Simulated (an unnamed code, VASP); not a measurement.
# RbBr: VASP beside the unnamed code, part 2 of 2

Wanted: the spread between two codes on one cell, functional and k mesh. The structure shown is the end of the unnamed-code relaxation below.

VASP 6.6.1 and the unnamed code.

So far: Set-up; the unnamed code: relaxation, HSE06.

## 3. VASP: single point, HSE06

Level of this step: HSE06; plane waves and PAW (Rb_sv, Br) (VASP).

The same cell, functional and mesh now go to VASP, with its own data sets.

Lines of VASP's logs that name or quote its potential files are left out.

The run reads the wave functions of an earlier VASP run, which isn't shown here.

INCAR reads:

```
SYSTEM = RbBr
PREC = Accurate
ENCUT = 400
EDIFF = 1E-06
NELM = 100
ISMEAR = 0
SIGMA = 0.01
LREAL = .FALSE.
ALGO = Normal
LHFCALC = .TRUE.
AEXX = 0.25
GGA = PE
HFSCREEN = 0.208
LASPH = .TRUE.
NBANDS = 14
PRECFOCK = Fast
LORBIT = 11
LWAVE = .FALSE.
LCHARG = .FALSE.
KPAR = 8
ISIF = 2
```

POSCAR reads:

```
RbBr
1.0
    0.0000000000      3.4872852788      3.4872852788
    3.4872852788      0.0000000000      3.4872852788
    3.4872852788      3.4872852788      0.0000000000
Rb Br
1 1
Direct
    0.0000000000      0.0000000000      0.0000000000
    0.5000000000      0.5000000000      0.5000000000
```

KPOINTS reads:

```
Automatic mesh
0
Gamma
4 4 4
0 0 0
```

The projector-augmented-wave data sets are Rb_sv and Br (PBE family, release 64).

Launch:

```console
$ mpirun -np 8 vasp_std
```

Numbers of over 12 decimals in the logs are rounded to 6 here.

The program printed:

```text
[banner, memory and clock lines left out]
running    8 mpi-ranks, on    1 nodes
 distrk:  each k-point on    1 cores,    8 groups
 distr:  one band on    1 cores,    1 groups

 POSCAR found type information on POSCAR RbBr
 POSCAR found :  2 types and       2 ions
|                                                                             |
|           W    W    AA    RRRRR   N    N  II  N    N   GGGG   !!!           |
|           W    W   A  A   R    R  NN   N  II  NN   N  G    G  !!!           |
|           W    W  A    A  R    R  N N  N  II  N N  N  G       !!!           |
|           W WW W  AAAAAA  RRRRR   N  N N  II  N  N N  G  GGG   !            |
|           WW  WW  A    A  R   R   N   NN  II  N   NN  G    G                |
|           W    W  A    A  R    R  N    N  II  N    N   GGGG   !!!           |
|                                                                             |
|     For optimal performance we recommend to set                             |
|       NCORE = 2 up to number-of-cores-per-socket                            |
|     NCORE specifies how many cores store one orbital (NPAR=cpu/NCORE).      |
|     This setting can greatly improve the performance of VASP for DFT.       |
|     The default, NCORE=1 might be grossly inefficient on modern             |
|     multi-core architectures or massively parallel machines. Do your        |
|     Unfortunately you need to use the default for GW and RPA                |
|     calculations (for HF NCORE is supported but not extensively tested      |
|     yet).                                                                   |
|                                                                             |

 LDA part: xc-table for (Slater+PW92), standard interpolation
 found WAVECAR, reading the header
 POSCAR, INCAR and KPOINTS ok, starting setup
 FFT: planning ... GRIDC
 FFT: planning ... GRID_SOFT
 FFT: planning ... GRID
 reading WAVECAR
 the WAVECAR file was read successfully
 initial charge from wavefunction
 entering main loop
       N       E                     dE             d eps       ncg     rms          rms(c)
DAV:   1    -0.707388811244E+01   -0.70739E+01   -0.14520E-01   242   0.342E+00    0.900E-01
DAV:   2    -0.707548076119E+01   -0.15926E-02   -0.56686E-03   312   0.519E-01    0.575E-01
DAV:   3    -0.707525389322E+01    0.22687E-03   -0.62071E-04   348   0.135E-01    0.350E-01
DAV:   4    -0.707521823127E+01    0.35662E-04   -0.12595E-04   312   0.693E-02    0.213E-01
DAV:   5    -0.707521694469E+01    0.12866E-05   -0.29850E-05   296   0.394E-02    0.131E-01
DAV:   6    -0.707521858001E+01   -0.16353E-05   -0.76474E-06   306   0.229E-02    0.805E-02
DAV:   7    -0.707521980773E+01   -0.12277E-05   -0.28351E-06   272   0.144E-02    0.494E-02
DAV:   8    -0.707522053837E+01   -0.73064E-06   -0.11168E-06   196   0.952E-03
   1 F= -.70752205E+01 E0= -.70752205E+01  d E =-.164395E-22
```

Parts of OUTCAR (step 3):

```text
ion  position               nearest neighbor table
   1  0.000  0.000  0.000-   2 3.49   2 3.49   2 3.49   2 3.49   2 3.49   2 3.49
   2  0.500  0.500  0.500-   1 3.49   1 3.49   1 3.49   1 3.49   1 3.49   1 3.49

  LATTYP: Found a face centered cubic cell.
 ALAT       =     6.9745705576

 Subroutine GETGRP returns: Found 48 space group operations
 (whereof 48 operations were pure point group operations)

The static configuration has the point symmetry O_h .

 Found      8 irreducible k-points:

   k-points           NKPTS =      8   k-points in BZ     NKDIM =     64   number of bands    NBANDS=     14

   dimension x,y,z NGX =    32 NGY =   32 NGZ =   32
   dimension x,y,z NGXF=    64 NGYF=   64 NGZF=   64

   ENCUT  =  400.0 eV  29.40 Ry    5.42 a.u.   8.04  8.04  8.04*2*pi/ulx,y,z

   NELECT =      16.0000    total number of electrons

 k-points in reciprocal lattice and weights: Automatic mesh
   0.00000000  0.00000000  0.00000000       0.016
   0.25000000  0.00000000  0.00000000       0.125
   0.50000000  0.00000000  0.00000000       0.062
   0.25000000  0.25000000  0.00000000       0.094
   0.50000000  0.25000000  0.00000000       0.375
  -0.25000000  0.25000000  0.00000000       0.188
   0.50000000  0.50000000  0.00000000       0.047
  -0.25000000  0.50000000  0.25000000       0.094

  exchange ACFDT corr.  =         0.00000000  see jH, gK, PRB 81, 115126

 average (electrostatic) potential at core
       1 -34.5403       2 -61.2941

 E-fermi :  -2.7468

 k-point     1 :       0.0000    0.0000    0.0000
  band No.  band energies     occupation
    ...
      4     -11.9293      2.00000
      5     -11.9293      2.00000
      6      -2.8133      2.00000
      7      -2.8133      2.00000
      8      -2.8133      2.00000
      9       2.5678      0.00000
     10       5.7020      0.00000
     11       5.7020      0.00000
     12       5.7020      0.00000
     13       6.6421      0.00000
    ...

 k-point     2 :       0.2500    0.0000    0.0000
  band No.  band energies     occupation
    ...
      4     -11.9313      2.00000
      5     -11.9064      2.00000
      6      -3.3284      2.00000
      7      -2.9794      2.00000
      8      -2.9794      2.00000
      9       3.7930      0.00000
     10       5.4934      0.00000
     11       6.4203      0.00000
     12       6.4203      0.00000
     13       7.4743      0.00000
    ...

 k-point     3 :       0.5000    0.0000    0.0000
  band No.  band energies     occupation
    ...
      4     -11.9333      2.00000
      5     -11.8838      2.00000
      6      -3.7425      2.00000
      7      -3.1348      2.00000
      8      -3.1348      2.00000
      9       4.9988      0.00000
     10       5.9620      0.00000
     11       7.9236      0.00000
     12       7.9236      0.00000
     13       8.4514      0.00000
    ...

  Total       -0.0033644     -0.0033644     -0.0033644     -0.0000000     -0.0000000      0.0000000
  in kB       -0.0635515     -0.0635515     -0.0635515     -0.0000000     -0.0000000      0.0000000
  external PRESSURE =      -0.0635515 kB  Pullay stress =       0.0000000 kB

  energy-cutoff  :      400.00
  volume of cell :       84.82
      direct lattice vectors                 reciprocal lattice vectors
     0.000000000  3.487285279  3.487285279    -0.143378003  0.143378003  0.143378003
     3.487285279  0.000000000  3.487285279     0.143378003 -0.143378003  0.143378003
     3.487285279  3.487285279  0.000000000     0.143378003  0.143378003 -0.143378003

 POSITION                                       TOTAL-FORCE (eV/Angst)
 -----------------------------------------------------------------------------------
      0.00000      0.00000      0.00000        -0.000000     -0.000000     -0.000000
      3.48729      3.48729      3.48729         0.000000      0.000000      0.000000
 -----------------------------------------------------------------------------------
    total drift:                                0.000000     -0.000000     -0.000000

  FREE ENERGIE OF THE ION-ELECTRON SYSTEM (eV)
  ---------------------------------------------------
  free  energy   TOTEN  =        -7.0752205384 eV

  energy  without entropy=       -7.0752205384  energy(sigma->0) =       -7.07522054

 total charge
# of ion       s       p       d       tot
------------------------------------------
    1        1.941   5.416   0.016   7.373
    2        1.594   3.330   0.001   4.924
--------------------------------------------------
tot          3.535   8.746   0.017  12.297

[... 3 further parts left out ...]
```

The run ends at a pressure of -0.01 GPa.

## 4. Side by side

Known differences besides the potentials themselves: exact exchange at q = 0 is treated differently, which shows on coarse meshes; VASP keeps PBE cores, the unnamed code makes them for the functional; fixed occupations in the unnamed code, narrow Gaussian smearing in VASP; the cutoff is 420 eV in the unnamed code and 400 eV in VASP; the unnamed code's pressure holds a Pulay correction, VASP's none; VASP takes a coarser grid for exact exchange (PRECFOCK = Fast). Total energies have different zeros and are not compared.

Compared:

| quantity | unnamed code | VASP | difference |
| --- | --- | --- | --- |
| pressure (GPa) | 0.00 | -0.01 | +0.01 |
| gap on the k mesh (eV) | 5.382 | 5.381 | +0.001 |

A gap on the mesh is an upper bound, since the band edges may lie between its points.

## 5. Outcome

| Quantity | Value |
| --- | --- |
| difference in gap on the k mesh (single point, HSE06) | 0.0011 eV |

The difference in gap on the k mesh is 0.0011 eV (single point, HSE06), within the 0.08 eV picked in this series as the mark of a large difference. 1 further pair of this series is not shown here. Such differences can come from data sets, numerical settings and the points named under the comparisons, not from the functional's error against experiment.

[Lines on the potential files, build, host, timing and source positions are cut from VASP's logs without a mark.]

[Logs are printed without paths, hosts, clocks, repeated set-up lines and the standing remarks that a program may print on its own settings, such as how far it seeks lower states.]

[Hosts, paths, dates, database ids (printed as entryN), source tags and the programs' standing remarks are cut or masked in the printed files.]

[VASP runs that did not converge can be left out without a line of their own.]
